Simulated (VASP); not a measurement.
# LaTl (Pm-3m) in VASP: single point with PBEsol

Aim: the single point of LaTl with PBEsol.

Program: VASP 6.6.1. These are calculated values, not measurements. Logs are shortened: lines on timing, memory, paths and dates and some standing lists are left out, and cuts for length are marked.

### Step 1. The cell of the first run

It takes space group Pm-3m (No. 221, cubic). The conventional cell has a = 3.920 Å, b = 3.920 Å, c = 3.920 Å, α = 90.00°, β = 90.00°, γ = 90.00°. Within 4.5 Å of La (site symmetry m-3m) lie 8 Tl at 3.39 Å and 6 La at 3.92 Å. Within 4.5 Å of Tl (site symmetry m-3m) lie 8 La at 3.39 Å and 6 Tl at 3.92 Å.

### Step 2. Single point, PBEsol

File INCAR:

```
PREC = Accurate
ENCUT = 520
EDIFF = 1E-6
ISMEAR = -1
SIGMA = 0.1
LREAL = F
LASPH = T
NELM = 60
ALGO = Normal
ISIF = 2
LWAVE = F
LCHARG = F
GGA = PS
NBANDS = 19
```

File KPOINTS:

```
regular mesh
0
Gamma
  10 10 10
```

File POSCAR:

```
LaTl
1.0
    3.9195856844      0.0000000000      0.0000000000
    0.0000000000      3.9195856844      0.0000000000
    0.0000000000      0.0000000000      3.9195856844
La Tl
1 1
Direct
    0.0000000000      0.0000000000      0.0000000000
    0.5000000000      0.5000000000      0.5000000000
```

Potentials or basis: VASP PAW PBE potentials, release 64 (La, Tl_d).

The run is started by

```
> cat potpaw_PBE.64/La/POTCAR potpaw_PBE.64/Tl_d/POTCAR > POTCAR
> mpirun -np 1 vasp_std > vasp.out
```

OUTCAR:

```text
PREC = Accurate
   ENCUT = 520
   EDIFF = 1E-6
   ISMEAR = -1
   LREAL = F
   LASPH = T
   NELM = 60
   ISIF = 2
   GGA = PS

 ion  position               nearest neighbor table
   1  0.000  0.000  0.000-   2 3.39   2 3.39   2 3.39   2 3.39   2 3.39   2 3.39   2 3.39   2 3.39

   2  0.500  0.500  0.500-   1 3.39   1 3.39   1 3.39   1 3.39   1 3.39   1 3.39   1 3.39   1 3.39

  LATTYP: Found a simple cubic cell.
 ALAT       =     3.9195856844

  Lattice vectors:

 A1 = (   3.9195856844,   0.0000000000,   0.0000000000)
 A2 = (   0.0000000000,   3.9195856844,   0.0000000000)
 A3 = (   0.0000000000,   0.0000000000,   3.9195856844)

Analysis of symmetry for initial positions (statically):
=====================================================================
 Subroutine PRICEL returns:
 Original cell was already a primitive cell.

 Routine SETGRP: Setting up the symmetry group for a
 simple cubic supercell.

 Subroutine GETGRP returns: Found 48 space group operations
 (whereof 48 operations were pure point group operations)
 out of a pool of 48 trial point group operations.

The static configuration has the point symmetry O_h .

Analysis of symmetry for dynamics (positions and initial velocities):
=====================================================================
 Subroutine PRICEL returns:
 Original cell was already a primitive cell.

 Routine SETGRP: Setting up the symmetry group for a
 simple cubic supercell.

 Subroutine GETGRP returns: Found 48 space group operations
 (whereof 48 operations were pure point group operations)
 out of a pool of 48 trial point group operations.

The dynamic configuration has the point symmetry O_h .

 Subroutine INISYM returns: Found 48 space group operations
 (whereof 48 operations are pure point group operations),
 and found     1 'primitive' translations

----------------------------------------------------------------------------------------

                                     Primitive cell

  volume of cell :      60.2172

  direct lattice vectors                    reciprocal lattice vectors
     3.919585684  0.000000000  0.000000000     0.255129006  0.000000000  0.000000000
     0.000000000  3.919585684  0.000000000     0.000000000  0.255129006  0.000000000
     0.000000000  0.000000000  3.919585684     0.000000000  0.000000000  0.255129006

  length of vectors
     3.919585684  3.919585684  3.919585684     0.255129006  0.255129006  0.255129006

  position of ions in fractional coordinates (direct lattice)
     0.000000000  0.000000000  0.000000000
     0.500000000  0.500000000  0.500000000

  ion indices of the primitive-cell ions
   primitive index   ion index
                 1           1
                 2           2

----------------------------------------------------------------------------------------

 KPOINTS: regular mesh

Automatic generation of k-mesh.
 Grid dimensions read from file:
 generate k-points for:   10   10   10

 Generating k-lattice:

  Cartesian coordinates                     Fractional coordinates (reciprocal lattice)
     0.025512901  0.000000000  0.000000000     0.100000000  0.000000000  0.000000000
     0.000000000  0.025512901  0.000000000     0.000000000  0.100000000  0.000000000
     0.000000000  0.000000000  0.025512901     0.000000000  0.000000000  0.100000000

  Length of vectors
     0.025512901  0.025512901  0.025512901

  Shift w.r.t. Gamma in fractional coordinates (k-lattice)
     0.000000000  0.000000000  0.000000000

 Subroutine IBZKPT returns following result:
 ===========================================

 Found     56 irreducible k-points:

 Following reciprocal coordinates:
            Coordinates               Weight
  0.000000  0.000000  0.000000      1.000000
  0.100000  0.000000  0.000000      6.000000
  0.200000  0.000000  0.000000      6.000000
  0.300000  0.000000  0.000000      6.000000
  0.400000  0.000000  0.000000      6.000000
  0.500000  0.000000  0.000000      3.000000
[... 16 lines left out ...]
  0.200000  0.100000  0.100000     24.000000
  0.300000  0.100000  0.100000     24.000000
 [... further k-points ...]
   k-points           NKPTS =     56   k-points in BZ     NKDIM =     56   number of bands    NBANDS=     19
   number of dos      NEDOS =    301   number of ions     NIONS =      2
   total plane-waves  NPLWV =  27000
   dimension x,y,z NGX =    30 NGY =   30 NGZ =   30
   dimension x,y,z NGXF=    60 NGYF=   60 NGZF=   60
   ions per type =               1   1
   NGX,Y,Z   is equivalent  to a cutoff of  12.72, 12.72, 12.72 a.u.
   NGXF,Y,Z  is equivalent  to a cutoff of  25.45, 25.45, 25.45 a.u.
 SYSTEM =  unknown system
   PREC   = accura    normal or accurate (medium, high low for compatibility)
   ISTART =      0    job   : 0-new  1-cont  2-samecut
   ICHARG =      2    charge: 1-file 2-atom 10-const
   ISPIN  =      1    spin polarized calculation?
   LNONCOLLINEAR =      F non collinear calculations
   LSORBIT =      F    spin-orbit coupling
   LASPH  =      T    aspherical Exc in radial PAW
   ENCUT  =  520.0 eV  38.22 Ry    6.18 a.u.   7.29  7.29  7.29*2*pi/ulx,y,z
   NELM   =     60;   NELMIN=  2; NELMDL= -5     # of ELM steps
   EDIFF  = 0.1E-05   stopping-criterion for ELM
   LREAL  =      F    real-space projection
   EDIFFG = 0.1E-04   stopping-criterion for IOM
   NSW    =      0    number of steps for IOM
   IBRION =     -1    ionic relax: 0-MD 1-quasi-New 2-CG
   NFREE  =      0    steps in history (QN), initial steepest desc. (CG)
   ISIF   =      2    stress and relaxation
   ISYM   =      2    0-nonsym 1-usesym 2-fastsym
   POTIM  = 0.5000    time-step for ionic-motion
   TEBEG  =    0.0;   TEEND  =   0.0 temperature during run
   PSTRESS=    0.0 pullay stress
   NELECT =      24.0000    total number of electrons
   NUPDOWN=      -1.0000    fix difference up-down
   EMIN   =  10.00;   EMAX   =-10.00  energy-range for DOS
   EFERMI =   0.00;   METHOD = LEGACY
   ISMEAR =    -1;   SIGMA  =   0.10  broadening in eV -4-tet -1-fermi 0-gaus
   EFERMI_NEDOS =   21; number of points for ismear=-14 and -15
   IALGO  =     38    algorithm
   IMIX   =      4    mixing-type and parameters
     AMIX     =   0.40;   BMIX     =  1.00
     AMIX_MAG =   1.60;   BMIX_MAG =  1.00
  volume/ion in A,a.u.               =      30.11       203.18
  Fermi-wavevector in a.u.,A,eV,Ry     =   1.204773  2.276690 19.748544  1.451477
  Thomas-Fermi vector in A             =   2.340488
   LORBIT       =      0    0 simple, 1 ext, 2 COOP (PROOUT), +10 PAW based schemes
   GGA     = PS    functional components
   LHFCALC =     F    Hartree Fock is set to
   AEXX    =    0.0000 exact exchange contribution
   IVDW    =     0    specifies the selected vdW correction
   LEPSILON=     F    determine dielectric tensor
   LRPA    =     F    only Hartree local field effects (RPA)
 non-spin polarized calculation
  energy-cutoff  :      520.00
  volume of cell :       60.22
 maximum number of plane-waves:      1647
 NGX is ok and might be reduce to    30
   NGX = 15   NGY = 15   NGZ = 15

 number of electron      23.9999997 magnetization

 Free energy of the ion-electron system (eV)
  ---------------------------------------------------
  ext. energy  EPLUGINS =         0.00000000
  ---------------------------------------------------
  free energy    TOTEN  =        -8.93233621 eV

  energy without entropy =       -8.88123815  energy(sigma->0) =       -8.90678718

 E-fermi :   8.0878     XC(G=0): -10.3833

 val. band max:        8.0694096458   @ k =   0.4000   0.2000   0.0000
 cond. band min:       8.1169141388   @ k =   0.5000   0.1000   0.0000
 fundamental gap:      0.0475044930
 Fermi energy:         8.0878309842

 k-point     1 :       0.0000    0.0000    0.0000
  band No.  band energies     occupation
      1     -24.8416      2.00000
      2      -8.3215      2.00000
      3      -8.3215      2.00000
      4      -8.3215      2.00000
      5      -3.3348      2.00000
      6      -3.3348      2.00000
[... 11 lines left out ...]
     18       9.8659      0.00000
     19      10.0671      0.00000

 k-point     2 :       0.1000    0.0000    0.0000
  band No.  band energies     occupation
      1     -24.8376      2.00000
      2      -8.3877      2.00000
      3      -8.3190      2.00000
      4      -8.3190      2.00000
      5      -3.3319      2.00000
      6      -3.3115      2.00000
[... 11 lines left out ...]
     18       9.8726      0.00000
     19      10.0665      0.00000

 k-point     3 :       0.2000    0.0000    0.0000
  band No.  band energies     occupation
      1     -24.8270      2.00000
      2      -8.5546      2.00000
      3      -8.3122      2.00000
      4      -8.3122      2.00000
      5      -3.3243      2.00000
      6      -3.2508      2.00000
[... 11 lines left out ...]
     18       9.8942      0.00000
     19      10.0649      0.00000

 k-point     4 :       0.3000    0.0000    0.0000
  band No.  band energies     occupation
      1     -24.8138      2.00000
      2      -8.7498      2.00000
      3      -8.3040      2.00000
      4      -8.3040      2.00000
      5      -3.3149      2.00000
      6      -3.1763      2.00000
[... 11 lines left out ...]
     18       9.9249      0.00000
     19      10.0631      0.00000

 k-point     5 :       0.4000    0.0000    0.0000
  band No.  band energies     occupation
      1     -24.8031      2.00000
      2      -8.8998      2.00000
      3      -8.2973      2.00000
      4      -8.2973      2.00000
      5      -3.3073      2.00000
      6      -3.1697      2.00000
[... 11 lines left out ...]
     18       9.9499      0.00000
     19      10.0618      0.00000

 k-point     6 :       0.5000    0.0000    0.0000
  band No.  band energies     occupation
      1     -24.7990      2.00000
      2      -8.9555      2.00000
      3      -8.2948      2.00000
      4      -8.2948      2.00000
      5      -3.3044      2.00000
      6      -3.1684      2.00000
[... 11 lines left out ...]
     18       9.9602      0.00000
     19      10.0835      0.00000

 k-point     7 :       0.1000    0.1000    0.0000
  band No.  band energies     occupation
      1     -24.8336      2.00000
      2      -8.3959      2.00000
      3      -8.3715      2.00000
      4      -8.3159      2.00000
      5      -3.3194      2.00000
      6      -3.2988      2.00000
[... 11 lines left out ...]
     18       9.8786      0.00000
     19      10.0656      0.00000

 k-point     8 :       0.2000    0.1000    0.0000
  band No.  band energies     occupation
      1     -24.8231      2.00000
      2      -8.5493      2.00000
      3      -8.3711      2.00000
      4      -8.3078      2.00000
      5      -3.3093      2.00000
      6      -3.2432      2.00000
[... 256 lines left out ...]
 k-point    20 :       0.5000    0.4000    0.0000
  band No.  band energies     occupation
      1     -24.7639      2.00000
      2      -8.8176      2.00000
      3      -8.7566      2.00000
      4      -8.2178      2.00000
      5      -3.3135      2.00000
      6      -3.2535      2.00000
[... 11 lines left out ...]
     18      10.1922      0.00000
     19      10.1988      0.00000

 k-point    21 :       0.5000    0.5000    0.0000
  band No.  band energies     occupation
      1     -24.7602      2.00000
      2      -8.8026      2.00000
      3      -8.8026      2.00000
      4      -8.2095      2.00000
      5      -3.3279      2.00000
      6      -3.2623      2.00000
[... 11 lines left out ...]
     18      10.2075      0.00000
     19      10.2137      0.00000

 k-point    22 :       0.1000    0.1000    0.1000
  band No.  band energies     occupation
      1     -24.8296      2.00000
      2      -8.4006      2.00000
      3      -8.3687      2.00000
      4      -8.3687      2.00000
      5      -3.2970      2.00000
      6      -3.2970      2.00000
[... 11 lines left out ...]
     18       9.8927      0.00000
     19      10.0631      0.00000

 k-point    23 :       0.2000    0.1000    0.1000
  band No.  band energies     occupation
      1     -24.8192      2.00000
      2      -8.5432      2.00000
      3      -8.3713      2.00000
      4      -8.3615      2.00000
      5      -3.2921      2.00000
      6      -3.2392      2.00000
[... 11 lines left out ...]
     18       9.9150      0.00000
     19      10.0586      0.00000

 k-point    24 :       0.3000    0.1000    0.1000
  band No.  band energies     occupation
      1     -24.8062      2.00000
      2      -8.7299      2.00000
      3      -8.3543      2.00000
      4      -8.3526      2.00000
      5      -3.2856      2.00000
      6      -3.2081      2.00000
[... 11 lines left out ...]
     18       9.9474      0.00000
     19      10.0610      0.00000

 [... further k-points ...]
[... 5 lines left out ...]
  --------------------------------------------------------------------------------------
  -------------------------------------------------------------------------------------
  Total       -0.0331955     -0.0331955     -0.0331955     -0.0000000      0.0000000     -0.0000000
  in kB       -0.8832209     -0.8832209     -0.8832209     -0.0000000      0.0000000     -0.0000000
  external PRESSURE =      -0.8832209 kB  Pullay stress =       0.0000000 kB

 VOLUME and BASIS-vectors are now :
 -----------------------------------------------------------------------------
  energy-cutoff  :      520.00
  volume of cell :       60.22
      direct lattice vectors                 reciprocal lattice vectors
     3.919585684  0.000000000  0.000000000     0.255129006  0.000000000  0.000000000
     0.000000000  3.919585684  0.000000000     0.000000000  0.255129006  0.000000000
     0.000000000  0.000000000  3.919585684     0.000000000  0.000000000  0.255129006

 POSITION                                       TOTAL-FORCE (eV/Angst)
 -----------------------------------------------------------------------------------
      0.00000      0.00000      0.00000         0.000000      0.000000      0.000000
      1.95979      1.95979      1.95979         0.000000      0.000000      0.000000
 -----------------------------------------------------------------------------------
    total drift:                                0.000000      0.000000      0.000000

  FREE ENERGIE OF THE ION-ELECTRON SYSTEM (eV)
  ---------------------------------------------------
  free  energy   TOTEN  =        -8.9323362137 eV

  energy  without entropy=       -8.8812381548  energy(sigma->0) =       -8.90678718
```

Run time: 29 s. Hardware: 1 thread of Intel Xeon 6975P-C (Granite Rapids), shared host; peak memory 0.23 GiB.

Results:

```yaml
Free_energy: -8.9323 eV
Pressure: -0.1 GPa
Band_gap_on_the_k_mesh: zero (bands 12 and 13 overlap by 2.59 eV)
```

Caveat: the PAW data sets were made with another functional, which shifts forces and pressure a little; spin-orbit coupling is left out, which moves the levels of the heavy elements.

The gap in the log of VASP goes by the Fermi energy; the results here count the filled bands.